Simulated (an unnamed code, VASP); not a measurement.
# Cross-check of ZrSe2 between VASP and the unnamed code, part 2 of 2

Aim: how closely do two programs agree when they are given the same cell, functional and k mesh?

VASP 6.6.1 and the unnamed code.

So far: The structure; VASP: band structure, B3LYP with an exact-exchange share of 0.2.

## 3. The unnamed code: band structure, B3LYP with an exact-exchange share of 0.2

Level of this step: the unnamed code beside VASP: Kohn-Sham DFT, plane waves, B3LYP (unnamed code).

The unnamed code runs on its default PAW (the set named soft_2) files.

The same cell, functional (in two slightly different forms), mesh and smearing now go to the unnamed code, which takes its cutoff from its data sets.

Input file input.yaml:

```yaml
crystal:
  lattice:
    - [3.8111525102, 0.0, 0.0]
    - [-1.9055762551, 3.3005548915, 0.0]
    - [0.0, 0.0, 6.39990689]
  atoms:
    - { symbol: Zr, position: [0.0, 0.0, 0.0] }
    - { symbol: Se, position: [0.66666667, 0.33333333, 0.75588241] }
    - { symbol: Se, position: [0.33333333, 0.66666667, 0.24411759] }
hamiltonian:
  xc: b3lyp
  pseudopotentials: { kind: paw }
kpoints:
  mp_grid: { grid: [4, 4, 2] }
  band_path:
    path:
      - [0.0, 0.0, 0.0]
      - [0.4, 0.0, 0.0]
      - [0.4, 0.2, 0.0]
      - [0.2, 0.2, 0.0]
      - [0.0, 0.0, 0.1]
      - [0.0, 0.0, 0.5]
      - [0.4, 0.0, 0.5]
      - [0.5, 0.0, 0.5]
      - [0.4, 0.2, 0.5]
      - [0.2, 0.2, 0.5]
      - [0.5, 0.0, 0.4]
      - [0.33333, 0.33333, 0.0]
      - [0.33333, 0.33333, 0.5]
    npoints: 1
scf:
  occupations: { method: gaussian, width: 0.02 }
  n_extra_bands: 7
output:
  forces: true
  stress: true
  eigenvalues: true
```

Started as:

```sh
$ dft run input.yaml --threads 4 --pin off --max-ram 9216MiB --backend cpu --events-out ev --progress --plain --runs-dir out
```

Numbers of over 12 decimals in the logs are rounded to 6 here.

Output:

```text
Warning: output.stress: scf.convergence.dr2_threshold = 1e-7 eV (the SCF's general default) is looser than the 3e-10 eV advised for a printed stress (1e-10 eV for each atom of the cell: 3). What an SCF threshold leaves in a stress goes as its square root, and in the free energy as the threshold itself, and one threshold admits the most on a small cell: [figures from the program's tests cut] Set scf.convergence.dr2_threshold to 3e-10 eV or tighter. The threshold is an SCF's pass mark: one that does not reach it within its budget of iterations ends unconverged, or closes short of it on a stop that the run arms, and scf.convergence.dr2_threshold's page says what that costs each kind of run
Warning: output.stress: scf.exx.energy_threshold = 1e-6 eV is looser than the 3e-8 eV advised for a stress under a hybrid functional (1e-8 eV for each atom of the cell: 3). Every SCF of the exchange loop can meet its threshold on dr2 while the loop round them stops early: no threshold on dr2 bounds what that leaves in the stress. Set scf.exx.energy_threshold to 3e-8 eV or tighter. The threshold is the loop's pass mark: a loop that does not reach it within its budget of cycles ends unconverged, and scf.exx.energy_threshold's page has the law
scf.n_extra_bands = 7 over 22 filled bands (N_el = 44.0): the run solves 29 bands
Engine: dft, x86_64-unknown-linux-gnu
Pseudopotentials: kind: paw
Pseudopotential: Zr, paw, valence charge 12, recommended cutoff 420 eV (normal), Zr.paw
Pseudopotential: Se, paw, valence charge 16, recommended cutoff 420 eV (normal), Se.paw
Functional definition: B3LYP
  parameter a0 = 0.2
  parameter ax = 0.72
  parameter ac = 0.81
  exchange = (1 - a0 - ax)*slater_x + ax*b88_x + a0*exact_x
  correlation = (1 - ac)*vwn_rpa_c + ac*lyp_c
Crystal: 3 atoms, lattice volume = 80.504 Å³
Basis set: ecut = 420 eV, 1581 PW (Γ), exchange–correlation on 54×54×90 points (8 copies of the dense FFT grid, shifted against one another)
Bands: 29, of which v1, the nominal top of the filled ones, is band 22 counted from 1 (21 counted from 0)
Symmetry: 12 space group operations
Space group: P-3m1 (ITA 164), of the structure as read, at distance tolerance 4.3e-5 Å
k-points: 8 of 32
Non-local potential: Zr, projectors of the file, l = 0: 3, l = 1: 2, l = 2: 2, l = 3: 2
Non-local potential: Se, projectors of the file, l = 0: 2, l = 1: 2, l = 2: 3, l = 3: 1
PAW form: soft (Blöchl's): semilocal exchange-correlation on the pseudo side does not see the compensation charge
PAW frozen core: Zr, regenerated for the run's functional, and the local potential with it (the file was generated under x = pbe(κ = 0.804, μ = 0.219515), c = pbe(β = 0.066725))
PAW frozen core: Se, regenerated for the run's functional, and the local potential with it (the file was generated under x = pbe(κ = 0.804, μ = 0.219515), c = pbe(β = 0.066725))
PAW one-centre angular grid: Zr, 590 points (default); XC on 64 Gauss nodes
PAW one-centre angular grid: Se, 590 points (default); XC on 64 Gauss nodes
Initial density: superposition of atomic densities (neutral atoms: chi_scale 0, normalization atom), corrected by the library's trained network
Initial wavefunctions: pseudopotential atomic-orbital guess
Functional: x = 0.1 slater + 0.9 b88, c = 0.19 vwn_rpa + 0.81 lyp, warm-up for x = 0.08 slater + 0.72 b88 + 0.2 exact, c = 0.19 vwn_rpa + 0.81 lyp
SCF iter   1: F=—  HF=-15152.737302 eV  |F-HF|=—  |Δ(HF+E_count)|=         —  Δρ=9.16e-3  dr2=1.28e-1  ethr=1.77e-3  ⟨swp⟩=7.2  Hψ=869  notcnv=0
preconditioner: auto → none  [insulator: Δε(μ)=0.605 eV  Ē_g=8.981 eV  σ=0.020 eV  W_gap=1.00  n_scr=22 (ndim 8)  ℏωp=16.6 eV  f_vac=0.100  D(μ)=0.00/eV (n_scr^D=0)]
SCF iter   2: F=—  HF=-15152.746747 eV  |F-HF|=—  |Δ(HF+E_count)|=   9.45e-3  Δρ=8.12e-3  dr2=2.12e-1  ethr=2.92e-4  ⟨swp⟩=4.2  Hψ=623  notcnv=0
iter 3 solved again at ethr=6.37e-6 eV; its pass at ethr=2.92e-4 eV (dr2=2.80e-3 eV) is discarded
SCF iter   3: F=—  HF=-15152.709401 eV  |F-HF|=—  |Δ(HF+E_count)|=   3.73e-2  Δρ=1.91e-3  dr2=2.80e-3  ethr=6.37e-6  ⟨swp⟩=3.1  Hψ=1020  notcnv=0  defer=1
SCF iter   4: F=—  HF=-15152.708624 eV  |F-HF|=—  |Δ(HF+E_count)|=   7.77e-4  Δρ=3.76e-4  dr2=7.44e-5  ethr=6.37e-6  ⟨swp⟩=3.0  Hψ=548  notcnv=0
SCF iter   5: F=-15152.708690 eV  HF=-15152.708676 eV  |F-HF|=1.40e-5  |Δ(HF+E_count)|=   5.24e-5  Δρ=1.87e-4  dr2=1.44e-5  ethr=1.69e-7  ⟨swp⟩=3.0  Hψ=501  notcnv=0
SCF 1 stopped early in 5 iterations: F = -15152.708690 eV  dr2 = 1.44e-5
  greatest PAW one-centre occupation: 1.000 electrons in one spin orbital (limit 2), on the Se atom at site 2 (counted from 0), in its partial waves of l = 2
Initial density: handed on by an earlier stage of this run
Initial wavefunctions: those handed on with the density
Functional: x = 0.08 slater + 0.72 b88 + 0.2 exact, c = 0.19 vwn_rpa + 0.81 lyp
Frozen-core exchange: fock
SCF iter   1: F=—  HF=-15158.244157 eV  |F-HF|=—  |Δ(HF+E_count)|=         —  Δρ=7.80e-3  dr2=1.69e-1  ethr=3.28e-7  ⟨swp⟩=8.1  Hψ=1128  notcnv=0
preconditioner: auto → none  [insulator: Δε(μ)=1.737 eV  Ē_g=10.742 eV  σ=0.020 eV  W_gap=1.00  n_scr=22 (ndim 8)  ℏωp=16.6 eV  f_vac=0.104  D(μ)=0.00/eV (n_scr^D=0)]
SCF iter   2: F=—  HF=-15158.202962 eV  |F-HF|=—  |Δ(HF+E_count)|=   4.12e-2  Δρ=2.27e-3  dr2=1.46e-2  ethr=3.28e-7  ⟨swp⟩=5.0  Hψ=908  notcnv=0
SCF iter   3: F=—  HF=-15158.212344 eV  |F-HF|=—  |Δ(HF+E_count)|=   9.38e-3  Δρ=1.71e-3  dr2=5.84e-3  ethr=3.28e-7  ⟨swp⟩=4.4  Hψ=835  notcnv=0
SCF iter   4: F=—  HF=-15158.211130 eV  |F-HF|=—  |Δ(HF+E_count)|=   1.21e-3  Δρ=5.48e-4  dr2=2.15e-4  ethr=3.28e-7  ⟨swp⟩=4.0  Hψ=705  notcnv=0
SCF iter   5: F=—  HF=-15158.211756 eV  |F-HF|=—  |Δ(HF+E_count)|=   6.26e-4  Δρ=3.53e-4  dr2=4.06e-4  ethr=2.58e-7  ⟨swp⟩=4.0  Hψ=520  notcnv=0
SCF iter   6: F=—  HF=-15158.211675 eV  |F-HF|=—  |Δ(HF+E_count)|=   8.16e-5  Δρ=1.01e-4  dr2=3.96e-5  ethr=2.58e-7  ⟨swp⟩=3.0  Hψ=452  notcnv=0
SCF iter   7: F=-15158.211668 eV  HF=-15158.211668 eV  |F-HF|=1.30e-7  |Δ(HF+E_count)|=   6.53e-6  Δρ=1.10e-5  dr2=1.84e-6  ethr=6.86e-8  ⟨swp⟩=3.0  Hψ=434  notcnv=0
SCF 2 stopped early in 7 iterations: F = -15158.211668 eV  dr2 = 1.84e-6
  Residual-converged pass: ⟨swp⟩=4.0  Hψ=714  notcnv=0  max |occ|·‖R‖ = 6.2e-6 eV (tolerance 6.7e-6 eV)  dr2=1.87e-6  dr2_onsite=5.08e-8  max |Δocc| = 0.0e0
hybrid outer 1: dexx = +1.342e-2 eV, tail = 6.29e-5 eV
Frozen-core exchange: fock
SCF iter   1: F=—  HF=-15158.211900 eV  |F-HF|=—  |Δ(HF+E_count)|=         —  Δρ=4.84e-5  dr2=1.82e-6  ethr=7.15e-7  ⟨swp⟩=3.8  Hψ=516  notcnv=0
preconditioner: auto → none  [insulator: Δε(μ)=1.547 eV  Ē_g=10.587 eV  σ=0.020 eV  W_gap=1.00  n_scr=22 (ndim 8)  ℏωp=16.6 eV  f_vac=0.104  D(μ)=0.00/eV (n_scr^D=0)]
SCF iter   2: F=—  HF=-15158.211901 eV  |F-HF|=—  |Δ(HF+E_count)|=   4.31e-7  Δρ=1.88e-5  dr2=4.38e-7  ethr=3.76e-9  ⟨swp⟩=4.0  Hψ=649  notcnv=0
SCF iter   3: F=—  HF=-15158.211901 eV  |F-HF|=—  |Δ(HF+E_count)|=   5.02e-8  Δρ=5.30e-6  dr2=1.69e-7  ethr=6.11e-10  ⟨swp⟩=3.0  Hψ=445  notcnv=0
SCF iter   4: F=—  HF=-15158.211902 eV  |F-HF|=—  |Δ(HF+E_count)|=   8.50e-7  Δρ=6.81e-6  dr2=6.31e-8  ethr=3.75e-11  ⟨swp⟩=5.0  Hψ=827  notcnv=0
SCF iter   5: F=—  HF=-15158.211901 eV  |F-HF|=—  |Δ(HF+E_count)|=   1.39e-8  Δρ=2.09e-6  dr2=1.21e-8  ethr=3.75e-11  ⟨swp⟩=3.0  Hψ=468  notcnv=0
SCF iter   6: F=—  HF=-15158.211902 eV  |F-HF|=—  |Δ(HF+E_count)|=   2.77e-8  Δρ=1.26e-6  dr2=1.24e-9  ethr=1.49e-11  ⟨swp⟩=4.0  Hψ=505  notcnv=0
SCF iter   7: F=-15158.211902 eV  HF=-15158.211902 eV  |F-HF|=1.56e-10  |Δ(HF+E_count)|=   1.55e-9  Δρ=5.84e-7  dr2=2.67e-10  ethr=2.05e-12  ⟨swp⟩=3.8  Hψ=483  notcnv=0
SCF 3 converged in 7 iterations: F = -15158.211902 eV  dr2 = 2.67e-10
  Residual-converged pass: ⟨swp⟩=2.8  Hψ=565  notcnv=0  max |occ|·‖R‖ = 5.1e-7 eV (tolerance 5.1e-7 eV)  dr2=2.70e-10  dr2_onsite=1.10e-11  max |Δocc| = 0.0e0
hybrid outer 2: dexx = +1.177e-6 eV, tail = 2.13e-8 eV, Δε = 8.64e-4 eV (about 2.80e-5 eV left of the loop's levels), ΔF = 5.76e-3 eV/Å (tail 8.36e-4)
NSCF: frozen V_eff on 13 k-points
hybrid SCF converged: 2 outer / 14 inner (+5 warm-up), last move |dexx| = 1.18e-6 eV, tail = 2.13e-8 eV
Stability not checked: this state was not tested for a lower state beside it, because the functional holds exact exchange (a hybrid, or Hartree-Fock), whose exchange loop this test does not read (fock_operator; see scf.lower_state_search)
Free energy (F): -15158.211902 eV
Frozen-core exchange: fock
Harris-Foulkes:  -15158.211902 eV  (|F-HF|=1.56e-10)
Internal energy: -15158.211902 eV  (E = F + TS)
E sigma→0 (E₀):  -15158.211902 eV
Fermi energy:    8.412649 eV
--- Per-component energies (eV) ---
  E_band       = -1024.167128
  E_kinetic    = 570.944802
  E_local      = -6095.898112  (includes V_loc(G=0)·N_el)
  E_nonlocal   = -1119.608515
  E_hartree    = 2878.635992
  E_xc         = -303.217073
  E_vxc        = -314.813905  (∫ρ·V_xc dr)
  E_exx        = -149.028596  (= α·E_x^exact, valence–valence)
  E_paw        = -6724.331524  (= ΣΔE_a)
  E_vpaw       = 475.994503  (= ΣTr[D̂ρ^β])
  E_aug_tail   = -0.001201  (compensation charges beyond the density's cutoff)
  E_ewald      = -4214.477804
  E_core_change = -1.229870  (= ΣΔE_core)
  E_smearing   = -0.000000  (= −TS)
  E_closure    = 0.000000  (closes the sum)
  Σ components = -15158.211902   (vs F -15158.211902, Δ=1.82e-12)
--- Forces (eV/Å), atoms counted from 1 ---
  atom   1  Zr    -0.00000000     0.00000000     0.00000000
  atom   2  Se     0.00000000     0.00000000    -0.04626667
  atom   3  Se     0.00000000    -0.00000000     0.04626667
  max |Σ_I F_I| component: 4.63e-18 eV/Å
--- Stress (GPa, compression-positive) ---
        3.170151       0.000000       0.000000
        0.000000       3.170151       0.000000
        0.000000       0.000000       1.913419
  P = ⅓ Tr σ = 2.7512 GPa (27.512 kbar)
--- Band table (eV; the first three rows and the last of 8) ---
  k-point 0: bands = [... 18 lower, 4.7550, 7.5271, 7.6390, 7.6390, 9.8767, 9.8767, 10.4524, 13.1927, ... 3 higher]
  k-point 1: bands = [... 18 lower, 4.7895, 5.6527, 7.5149, 7.5149, 9.8589, 9.8589, 10.8402, 13.5031, ... 3 higher]
  k-point 2: bands = [... 18 lower, 4.8367, 4.9784, 6.5683, 7.0326, 9.6971, 11.0021, 11.2133, 12.9710, ... 3 higher]
  k-point 7: bands = [... 18 lower, 4.8612, 5.0898, 5.4641, 6.0494, 10.4642, 10.7587, 11.5872, 12.9527, ... 3 higher]
```

The job ended after 25 s (4 threads of Intel Xeon Platinum 8488C (Sapphire Rapids), shared host; peak memory 0.94 GiB; 86 s of CPU time).

## 4. Side by side

Known differences besides the potentials themselves: exact exchange at q = 0 is treated differently, which shows on coarse meshes; VASP keeps PBE cores, the unnamed code makes them for the functional; the data sets hold 44 valence electrons in the unnamed code (default PAW (the set named soft_2) files) and 24 in VASP; the cutoff is 420 eV in the unnamed code and 400 eV in VASP; VASP's log shows a relativistic correction to its local exchange, the unnamed code's none; VASP takes a coarser grid for exact exchange (PRECFOCK = Fast). Total energies have different zeros and are not compared.

Compared:

```
                     quantity  unnamed  VASP  difference
gap over the path points (eV)   1.547  1.563      -0.016
```

Forces (eV/Å; atoms numbered as in POSCAR):

```
atom       unnamed x, y, z          VASP x, y, z
 Zr1   0.000, 0.000, 0.000   0.000, 0.000, 0.000
 Se2  0.000, 0.000, -0.046  0.000, 0.000, -0.064
 Se3   0.000, 0.000, 0.046   0.000, 0.000, 0.064
```

Levels at points of the path, from each program's valence-band top (eV; 4 filled, then empty):

```
k (reciprocal lattice)                                 unnamed                                    VASP
     0.000 0.000 0.000    -2.88 -0.11 0.00 0.00 2.24 2.24 2.81    -2.89 -0.11 0.00 0.00 2.25 2.25 2.85
     0.400 0.000 0.000  -2.96 -2.66 -1.74 -1.33 1.78 3.70 4.10  -2.94 -2.67 -1.74 -1.33 1.80 3.71 4.11
     0.400 0.200 0.000  -2.78 -2.53 -2.51 -1.85 2.70 3.77 3.88  -2.77 -2.51 -2.50 -1.84 2.71 3.78 3.88
     0.200 0.200 0.000  -3.37 -2.56 -2.20 -1.04 2.58 3.36 4.03  -3.35 -2.54 -2.19 -1.04 2.58 3.36 4.04
     0.000 0.000 0.100  -2.88 -0.29 -0.01 -0.01 2.24 2.24 2.88  -2.88 -0.29 -0.01 -0.01 2.25 2.25 2.90
     0.000 0.000 0.500  -2.85 -1.99 -0.12 -0.12 2.22 2.22 3.20  -2.85 -1.99 -0.12 -0.12 2.23 2.23 3.22
     0.400 0.000 0.500  -2.78 -2.50 -1.18 -1.14 1.64 3.73 4.05  -2.78 -2.49 -1.17 -1.13 1.66 3.73 4.06
     0.500 0.000 0.500  -2.83 -2.69 -1.11 -1.10 1.55 3.77 4.14  -2.83 -2.68 -1.11 -1.09 1.56 3.77 4.16
     0.400 0.200 0.500  -2.79 -2.67 -2.22 -1.58 2.47 3.74 3.75  -2.78 -2.66 -2.21 -1.58 2.47 3.75 3.76
     0.200 0.200 0.500  -2.63 -2.21 -2.19 -1.17 2.74 2.93 4.03  -2.63 -2.20 -2.19 -1.16 2.74 2.94 4.04
```

The forces differ by 8.5 meV/Å r.m.s., which is 28.0 % of the r.m.s. force of 0.03 eV/Å (both taken over all components). Among the levels compared at these points, filled levels agree within 17 meV and empty ones within 32 meV.

## 5. What came out

```yaml
difference_in_gap_over_the_path_points_band_structure_b3lyp_with_an_exact_exchange_share_of_0p2: -0.016 eV
r_m_s_force_difference_band_structure_b3lyp_with_an_exact_exchange_share_of_0p2: 8.5 meV/Å
```

In words: The r.m.s. force difference is 8.5 meV/Å (band structure, B3LYP with an exact-exchange share of 0.2), within the 12 meV/Å picked in this series as the mark of a large difference. How closely two codes agree says nothing of how well the functional describes the real material.

[Lines on the potential files, build, host, timing and source positions are cut from VASP's logs without a mark.]

[Logs are printed without paths, hosts, clocks, repeated set-up lines and the standing remarks that a program may print on its own settings, such as how far it seeks lower states.]

[Hosts, paths, dates, database ids (printed as entryN), source tags and the programs' standing remarks are cut or masked in the printed files.]
